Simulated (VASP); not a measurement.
# SrFeO3: accuracy against cost in the smearing and precision settings, part 3 of 4

Aim: find what the smearing and precision settings change for SrFeO3, and what they cost. The series runs use PBEsol. The start is a computed cell from the Materials Project.

VASP 6.6.1; PBEsol, spin-polarised from a ferromagnetic start (one magnetic atom a cell); plane waves and PAW (Sr_sv, Fe, O).

Still holding for the runs below: The cell holds one magnetic atom, so no antiferromagnetic order fits into it. Experiment finds antiferromagnetic order in this phase (below 133 K, arxiv:1207.0921), so this ferromagnetic run describes another state. The k-mesh is coarse for a metal.

So far. Step 11 (Smearing: ISMEAR = 2, SIGMA = 0.5): Against the run before the energy at zero width moves by -1.90 meV an atom and the pressure by -0.28 GPa, after 16 cycles in 27 s. The entropy term T·S comes to 6.74 meV an atom in size. Step 12 (Smearing: ISMEAR = -5): Against the first of the series the energy at zero width moves by -4.32 meV an atom and the pressure by +0.76 GPa, after 18 cycles in 30 s.

### 14. Precision settings: PREC = Low

This step: PBEsol, spin-polarised from a ferromagnetic start (one magnetic atom a cell); plane waves and PAW (Sr_sv, Fe, O) (VASP 6.6.1).

PREC sets the FFT grids, and LREAL, ADDGRID and LASPH trade speed for accuracy.

File INCAR:

```
SYSTEM = SrFeO3
PREC = Low
ENCUT = 520
EDIFF = 1E-06
NELM = 100
ISMEAR = -1
SIGMA = 0.05
LREAL = .FALSE.
ALGO = Normal
GGA = PS
NBANDS = 28
ISPIN = 2
MAGMOM = 0 3 0 0 0
LASPH = .TRUE.
LMAXMIX = 4
LORBIT = 11
LWAVE = .FALSE.
LCHARG = .FALSE.
KPAR = 4
ISIF = 2
```

File POSCAR:

```
SrFeO3
1.0
    3.8288137933      0.0000000000      0.0000000000
    0.0000000000      3.8288137933      0.0000000000
    0.0000000000      0.0000000000      3.8288137933
Sr Fe O
1 1 3
Direct
    0.0000000000      0.0000000000      0.0000000000
    0.5000000000      0.5000000000      0.5000000000
    0.0000000000      0.5000000000      0.5000000000
    0.5000000000      0.0000000000      0.5000000000
    0.5000000000      0.5000000000      0.0000000000
```

File KPOINTS:

```
Automatic mesh
0
Gamma
6 6 6
0 0 0
```

Potentials, in the order of the species: Sr_sv, Fe and O (PBE family, release 64).

Run with:

```
mpirun -np 4 vasp_std
```

Log:

```text
[... set-up lines as in an earlier step ...]
 entering main loop
       N       E                     dE             d eps       ncg     rms          rms(c)
DAV:   1     0.314745396958E+03    0.31475E+03   -0.17917E+04  2240   0.139E+03
DAV:   2    -0.159201636614E+02   -0.33067E+03   -0.30544E+03  2388   0.353E+02
DAV:   3    -0.467894718762E+02   -0.30869E+02   -0.30115E+02  2832   0.119E+02
DAV:   4    -0.478068877704E+02   -0.10174E+01   -0.10120E+01  3432   0.199E+01
DAV:   5    -0.478294218570E+02   -0.22534E-01   -0.22518E-01  2736   0.241E+00    0.336E+01
DAV:   6    -0.505700403348E+02   -0.27406E+01   -0.60518E+01  2920   0.968E+01    0.643E+01
DAV:   7    -0.375100726369E+02    0.13060E+02   -0.36552E+01  2496   0.115E+02    0.162E+01
DAV:   8    -0.366505901388E+02    0.85948E+00   -0.42091E+00  3212   0.261E+01    0.626E+00
DAV:   9    -0.366770505435E+02   -0.26460E-01   -0.32508E-01  3324   0.602E+00    0.318E+00
DAV:  10    -0.366750014612E+02    0.20491E-02   -0.19983E-02  2796   0.117E+00    0.115E+00
DAV:  11    -0.366749053750E+02    0.96086E-04   -0.20713E-03  3268   0.878E-01    0.530E-01
DAV:  12    -0.366750891010E+02   -0.18373E-03   -0.40884E-04  2960   0.226E-01    0.393E-01
DAV:  13    -0.366745331990E+02    0.55590E-03   -0.84697E-04  2760   0.674E-01    0.968E-02
DAV:  14    -0.366745724168E+02   -0.39218E-04   -0.14350E-04  3344   0.151E-01    0.550E-02
DAV:  15    -0.366745679842E+02    0.44325E-05   -0.15383E-05  3184   0.742E-02    0.305E-02
DAV:  16    -0.366745676983E+02    0.28591E-06   -0.26023E-06  2100   0.181E-02
   1 F= -.36674568E+02 E0= -.36664127E+02  d E =-.208821E-01  mag=     3.3555
```

Elapsed: 18 s, on 4 MPI ranks of AMD EPYC 7R43, shared host; peak memory 0.51 GiB.

From OUTCAR (step 14):

```text
   NELECT =      36.0000    total number of electrons

 E-fermi :   3.6686

 spin component 1
 k-point     1 :       0.0000    0.0000    0.0000
  band No.  band energies     occupation
    ...
     17       1.6586      1.00000
     18       1.6586      1.00000
     19       2.4283      1.00000
     20       2.4283      1.00000
     21       2.4283      1.00000
     22       8.6050      0.00000
     23       8.6050      0.00000
     24       9.6442      0.00000
     25      11.3674      0.00000
     26      11.3674      0.00000
    ...

 k-point     2 :       0.1667    0.0000    0.0000
  band No.  band energies     occupation
    ...
     17       1.8101      1.00000
     18       1.8101      1.00000
     19       2.4582      1.00000
     20       2.4582      1.00000
     21       3.0548      1.00000
     22       9.0832      0.00000
     23       9.0986      0.00000
     24      10.2927      0.00000
     25      11.4087      0.00000
     26      11.7525      0.00000
    ...

  Total       -1.7135540     -1.7135540     -1.7135540      0.0000000     -0.0000000     -0.0000000
  in kB      -48.9120254    -48.9120254    -48.9120254      0.0000000     -0.0000000     -0.0000000
  external PRESSURE =     -48.9120254 kB  Pullay stress =       0.0000000 kB

 POSITION                                       TOTAL-FORCE (eV/Angst)
 -----------------------------------------------------------------------------------
      0.00000      0.00000      0.00000         0.000000      0.000000      0.000000
      1.91441      1.91441      1.91441         0.000000      0.000000      0.000000
      0.00000      1.91441      1.91441         0.000000      0.000000      0.000000
      1.91441      0.00000      1.91441         0.000000      0.000000      0.000000
      1.91441      1.91441      0.00000         0.000000      0.000000      0.000000
 -----------------------------------------------------------------------------------
    total drift:                                0.000000     -0.000000      0.000000

  FREE ENERGIE OF THE ION-ELECTRON SYSTEM (eV)
  ---------------------------------------------------
  free  energy   TOTEN  =       -36.6745676983 eV

  energy  without entropy=      -36.6536855687  energy(sigma->0) =      -36.66412663

 magnetization (x)
# of ion       s       p       d       tot
------------------------------------------
    1        0.002   0.005   0.006   0.012
    2        0.013   0.010   2.706   2.729
    3        0.010   0.135   0.000   0.145
    4        0.010   0.135   0.000   0.145
    5        0.010   0.135   0.000   0.145
--------------------------------------------------
tot          0.044   0.421   2.711   3.177

[... 7 parts as in an earlier step ...]

[... 15 further parts left out ...]
```

Numbers from this step:

| Property | Result |
| --- | --- |
| SCF cycles | 16 |
| free energy (TOTEN) | -36.67 eV |
| energy at zero smearing | -36.66 eV |
| Fermi energy | 3.669 eV |
| pressure | -4.891 GPa |
| moment of the cell, from the last line of the log | 3.356 μB |

Spin moment in the PAW sphere by atom:

| atom | spin moment in the PAW sphere (μB) |
| --- | --- |
| Sr1 | 0.01 |
| Fe2 | 2.73 |
| O3 | 0.14 |
| O4 | 0.14 |
| O5 | 0.14 |

The series starts at -7.3328 eV an atom and -4.89 GPa, after 16 cycles in 18 s.

### 15. Precision settings: PREC = Medium

INCAR: that of step 14 with these lines changed.

```diff
@@ -1,3 +1,3 @@
 SYSTEM = SrFeO3
-PREC = Low
+PREC = Medium
 ENCUT = 520
```

POSCAR is that of step 14.

KPOINTS is that of step 14.

Run with:

```
mpirun -np 4 vasp_std
```

Log:

```text
[... set-up lines as in an earlier step ...]
 entering main loop
       N       E                     dE             d eps       ncg     rms          rms(c)
DAV:   1     0.314751772152E+03    0.31475E+03   -0.17917E+04  2240   0.139E+03
DAV:   2    -0.159125376843E+02   -0.33066E+03   -0.30544E+03  2388   0.353E+02
DAV:   3    -0.467818989307E+02   -0.30869E+02   -0.30115E+02  2832   0.119E+02
DAV:   4    -0.477993294733E+02   -0.10174E+01   -0.10121E+01  3432   0.199E+01
[...]
DAV:  14    -0.366694286467E+02   -0.38924E-04   -0.14338E-04  3344   0.150E-01    0.549E-02
DAV:  15    -0.366694245275E+02    0.41191E-05   -0.15014E-05  3188   0.727E-02    0.305E-02
DAV:  16    -0.366694242922E+02    0.23533E-06   -0.24821E-06  2064   0.173E-02
   1 F= -.36669424E+02 E0= -.36658966E+02  d E =-.209167E-01  mag=     3.3530
```

Elapsed: 21 s, on 4 MPI ranks; peak memory 0.51 GiB; 62 s of CPU time.

OUTCAR, selected parts (step 15):

```text
  Total       -1.7396454     -1.7396454     -1.7396454      0.0000000      0.0000000      0.0000000
  in kB      -49.6567841    -49.6567841    -49.6567841      0.0000000      0.0000000      0.0000000
  external PRESSURE =     -49.6567841 kB  Pullay stress =       0.0000000 kB

  FREE ENERGIE OF THE ION-ELECTRON SYSTEM (eV)
  ---------------------------------------------------
  free  energy   TOTEN  =       -36.6694242922 eV

  energy  without entropy=      -36.6485076311  energy(sigma->0) =      -36.65896596

[... 4 parts as in an earlier step ...]

[... 1 further part left out ...]
[key lines of the parts left out:]
E-fermi :   3.6682
```

Against the first of the series the energy moves by +1.03 meV an atom and the pressure by -0.07 GPa, after 16 cycles in 21 s.

### 16. Precision settings: PREC = Normal

INCAR: that of step 15 with these lines changed.

```diff
@@ -1,3 +1,3 @@
 SYSTEM = SrFeO3
-PREC = Medium
+PREC = Normal
 ENCUT = 520
```

POSCAR is that of step 15.

KPOINTS is that of step 15.

Run with:

```
mpirun -np 4 vasp_std
```

Log:

```text
[... set-up lines as in an earlier step ...]
 entering main loop
       N       E                     dE             d eps       ncg     rms          rms(c)
DAV:   1     0.314751799809E+03    0.31475E+03   -0.17917E+04  2240   0.139E+03
DAV:   2    -0.159118833210E+02   -0.33066E+03   -0.30544E+03  2388   0.353E+02
DAV:   3    -0.467812419259E+02   -0.30869E+02   -0.30115E+02  2832   0.119E+02
DAV:   4    -0.477986794093E+02   -0.10174E+01   -0.10121E+01  3432   0.199E+01
[...]
DAV:  14    -0.366687477261E+02   -0.39215E-04   -0.14293E-04  3344   0.149E-01    0.549E-02
DAV:  15    -0.366687435354E+02    0.41907E-05   -0.14999E-05  3180   0.729E-02    0.306E-02
DAV:  16    -0.366687432934E+02    0.24199E-06   -0.24919E-06  2072   0.173E-02
   1 F= -.36668743E+02 E0= -.36658285E+02  d E =-.209175E-01  mag=     3.3529
```

Run time: 20 s. Hardware: 4 MPI ranks; peak memory 0.6 GiB.

Parts of OUTCAR (step 16):

```text
  Total       -1.7409817     -1.7409817     -1.7409817      0.0000000     -0.0000000      0.0000000
  in kB      -49.6949268    -49.6949268    -49.6949268      0.0000000     -0.0000000      0.0000000
  external PRESSURE =     -49.6949268 kB  Pullay stress =       0.0000000 kB

 POSITION                                       TOTAL-FORCE (eV/Angst)
 -----------------------------------------------------------------------------------
      0.00000      0.00000      0.00000         0.000000      0.000000      0.000000
      1.91441      1.91441      1.91441         0.000000      0.000000      0.000000
      0.00000      1.91441      1.91441         0.000000      0.000000      0.000000
      1.91441      0.00000      1.91441         0.000000      0.000000      0.000000
      1.91441      1.91441      0.00000         0.000000      0.000000      0.000000
 -----------------------------------------------------------------------------------
    total drift:                                0.000000     -0.000000     -0.000000

  FREE ENERGIE OF THE ION-ELECTRON SYSTEM (eV)
  ---------------------------------------------------
  free  energy   TOTEN  =       -36.6687432934 eV

  energy  without entropy=      -36.6478257660  energy(sigma->0) =      -36.65828453

[... 3 parts as in an earlier step ...]

[... 1 further part left out ...]
[key lines of the parts left out:]
E-fermi :   3.6682
```

Against the first of the series the energy moves by +1.17 meV an atom and the pressure by -0.08 GPa, after 16 cycles in 20 s.

### 17. Precision settings: PREC = Single

INCAR: that of step 16 with these lines changed.

```diff
@@ -1,3 +1,3 @@
 SYSTEM = SrFeO3
-PREC = Normal
+PREC = Single
 ENCUT = 520
```

POSCAR is that of step 16.

KPOINTS is that of step 16.

Run with:

```
mpirun -np 4 vasp_std
```

Log:

```text
[... set-up lines as in an earlier step ...]
 entering main loop
       N       E                     dE             d eps       ncg     rms          rms(c)
DAV:   1     0.314749489139E+03    0.31475E+03   -0.17917E+04  2240   0.139E+03
DAV:   2    -0.159152966933E+02   -0.33066E+03   -0.30544E+03  2388   0.353E+02
DAV:   3    -0.467847282644E+02   -0.30869E+02   -0.30115E+02  2832   0.119E+02
DAV:   4    -0.478021626093E+02   -0.10174E+01   -0.10121E+01  3432   0.199E+01
[...]
DAV:  14    -0.366713744466E+02   -0.39583E-04   -0.14263E-04  3336   0.149E-01    0.550E-02
DAV:  15    -0.366713701623E+02    0.42843E-05   -0.15024E-05  3180   0.732E-02    0.306E-02
DAV:  16    -0.366713699060E+02    0.25632E-06   -0.25118E-06  2072   0.174E-02
   1 F= -.36671370E+02 E0= -.36660913E+02  d E =-.209131E-01  mag=     3.3532
```

Wall time 23 s (4 MPI ranks); peak memory 0.51 GiB; 72 s of CPU time.

Parts of OUTCAR (step 17):

```text
  Total       -1.7236633     -1.7236633     -1.7236633     -0.0000000     -0.0000000      0.0000000
  in kB      -49.2005872    -49.2005872    -49.2005872     -0.0000000     -0.0000000      0.0000000
  external PRESSURE =     -49.2005872 kB  Pullay stress =       0.0000000 kB

 POSITION                                       TOTAL-FORCE (eV/Angst)
 -----------------------------------------------------------------------------------
      0.00000      0.00000      0.00000         0.000000      0.000000      0.000000
      1.91441      1.91441      1.91441         0.000000      0.000000      0.000000
      0.00000      1.91441      1.91441         0.000000      0.000000      0.000000
      1.91441      0.00000      1.91441         0.000000      0.000000      0.000000
      1.91441      1.91441      0.00000         0.000000      0.000000      0.000000
 -----------------------------------------------------------------------------------
    total drift:                                0.000000      0.000000     -0.000000

  FREE ENERGIE OF THE ION-ELECTRON SYSTEM (eV)
  ---------------------------------------------------
  free  energy   TOTEN  =       -36.6713699060 eV

  energy  without entropy=      -36.6504567920  energy(sigma->0) =      -36.66091335

[... 3 parts as in an earlier step ...]

[... 1 further part left out ...]
[key lines of the parts left out:]
E-fermi :   3.6682
```

Against the first of the series the energy moves by +0.64 meV an atom and the pressure by -0.03 GPa, after 16 cycles in 23 s.

### 18. Precision settings: PREC = Accurate

INCAR: that of step 17 with these lines changed.

```diff
@@ -1,3 +1,3 @@
 SYSTEM = SrFeO3
-PREC = Single
+PREC = Accurate
 ENCUT = 520
```

POSCAR is that of step 17.

KPOINTS is that of step 17.

Run with:

```
mpirun -np 4 vasp_std
```

Log:

```text
[... set-up lines as in an earlier step ...]
 entering main loop
       N       E                     dE             d eps       ncg     rms          rms(c)
[... 16 cycles as in an earlier step ...]
   1 F= -.36668730E+02 E0= -.36658272E+02  d E =-.209173E-01  mag=     3.3530
```

It took 21 s on 4 MPI ranks; peak memory 0.71 GiB.

OUTCAR, selected parts (step 18):

```text
[... 7 parts as in an earlier step ...]

[... 1 further part left out ...]
[key lines of the parts left out:]
E-fermi :   3.6682
```

Against the first of the series the energy moves by +1.17 meV an atom and the pressure by -0.07 GPa, after 16 cycles in 21 s.

### 19. Precision settings: LREAL = Auto

INCAR: that of step 18 with these lines changed.

```diff
@@ -7,3 +7,3 @@
 SIGMA = 0.05
-LREAL = .FALSE.
+LREAL = Auto
 ALGO = Normal
```

POSCAR is that of step 18.

KPOINTS is that of step 18.

Run with:

```
mpirun -np 4 vasp_std
```

Log:

```text
[banner, memory and clock lines left out]
running    4 mpi-ranks, on    1 nodes
[...]
|                                                                             |
|               ----> ADVICE to this user running VASP <----                  |
|                                                                             |
|     You have a (more or less) 'small supercell' and for smaller cells       |
|     it is recommended to use the reciprocal-space projection scheme!        |
|     The real-space optimization is not efficient for small cells and it     |
|     is also less accurate ...                                               |
|     Therefore, set LREAL=.FALSE. in the INCAR file.                         |
|                                                                             |

 [... a notice as in an earlier step ...]

 LDA part: xc-table for (Slater+PW92), standard interpolation
 POSCAR, INCAR and KPOINTS ok, starting setup
[...]
entering main loop
       N       E                     dE             d eps       ncg     rms          rms(c)
DAV:   1     0.314751672179E+03    0.31475E+03   -0.17917E+04  2240   0.139E+03
DAV:   2    -0.159132397673E+02   -0.33066E+03   -0.30544E+03  2388   0.353E+02
DAV:   3    -0.467824902825E+02   -0.30869E+02   -0.30115E+02  2832   0.119E+02
DAV:   4    -0.477999568874E+02   -0.10175E+01   -0.10121E+01  3432   0.199E+01
[...]
DAV:  13    -0.366699616571E+02    0.55329E-03   -0.85429E-04  2756   0.675E-01    0.982E-02
DAV:  15    -0.366699966672E+02    0.41942E-05   -0.15014E-05  3180   0.730E-02    0.305E-02
DAV:  16    -0.366699964245E+02    0.24266E-06   -0.24941E-06  2072   0.173E-02
   1 F= -.36669996E+02 E0= -.36659538E+02  d E =-.209170E-01  mag=     3.3530
```

Run time: 29 s. Hardware: 4 MPI ranks; peak memory 0.68 GiB; 1.9 min of CPU time.

OUTCAR, selected parts (step 19):

```text
  Total       -1.7429278     -1.7429278     -1.7429278      0.0000000     -0.0000000      0.0000000
  in kB      -49.7504767    -49.7504767    -49.7504767      0.0000000     -0.0000000      0.0000000
  external PRESSURE =     -49.7504767 kB  Pullay stress =       0.0000000 kB

  FREE ENERGIE OF THE ION-ELECTRON SYSTEM (eV)
  ---------------------------------------------------
  free  energy   TOTEN  =       -36.6699964245 eV

  energy  without entropy=      -36.6490794121  energy(sigma->0) =      -36.65953792

[... 4 parts as in an earlier step ...]

[... 1 further part left out ...]
[key lines of the parts left out:]
E-fermi :   3.6682
```

Against PREC = Accurate, on which this run builds, the energy moves by -0.25 meV an atom and the pressure by -0.01 GPa, after 16 cycles in 29 s.

(Continued in part 4 of 4.)

[Lines on the potential files, build, host, timing and source positions are cut from VASP's logs without a mark.]

[Logs are printed without paths, hosts, clocks, repeated set-up lines and the standing remarks that a program may print on its own settings, such as how far it seeks lower states.]

[Hosts, paths, dates, database ids (printed as entryN), source tags and the programs' standing remarks are cut or masked in the printed files.]

[A measured line is paired with the nearest computed mode of its activity, which favours agreement.]

[In band tables of VASP the shares of atoms and orbitals are scaled to a sum of 1 inside the atoms' spheres.]
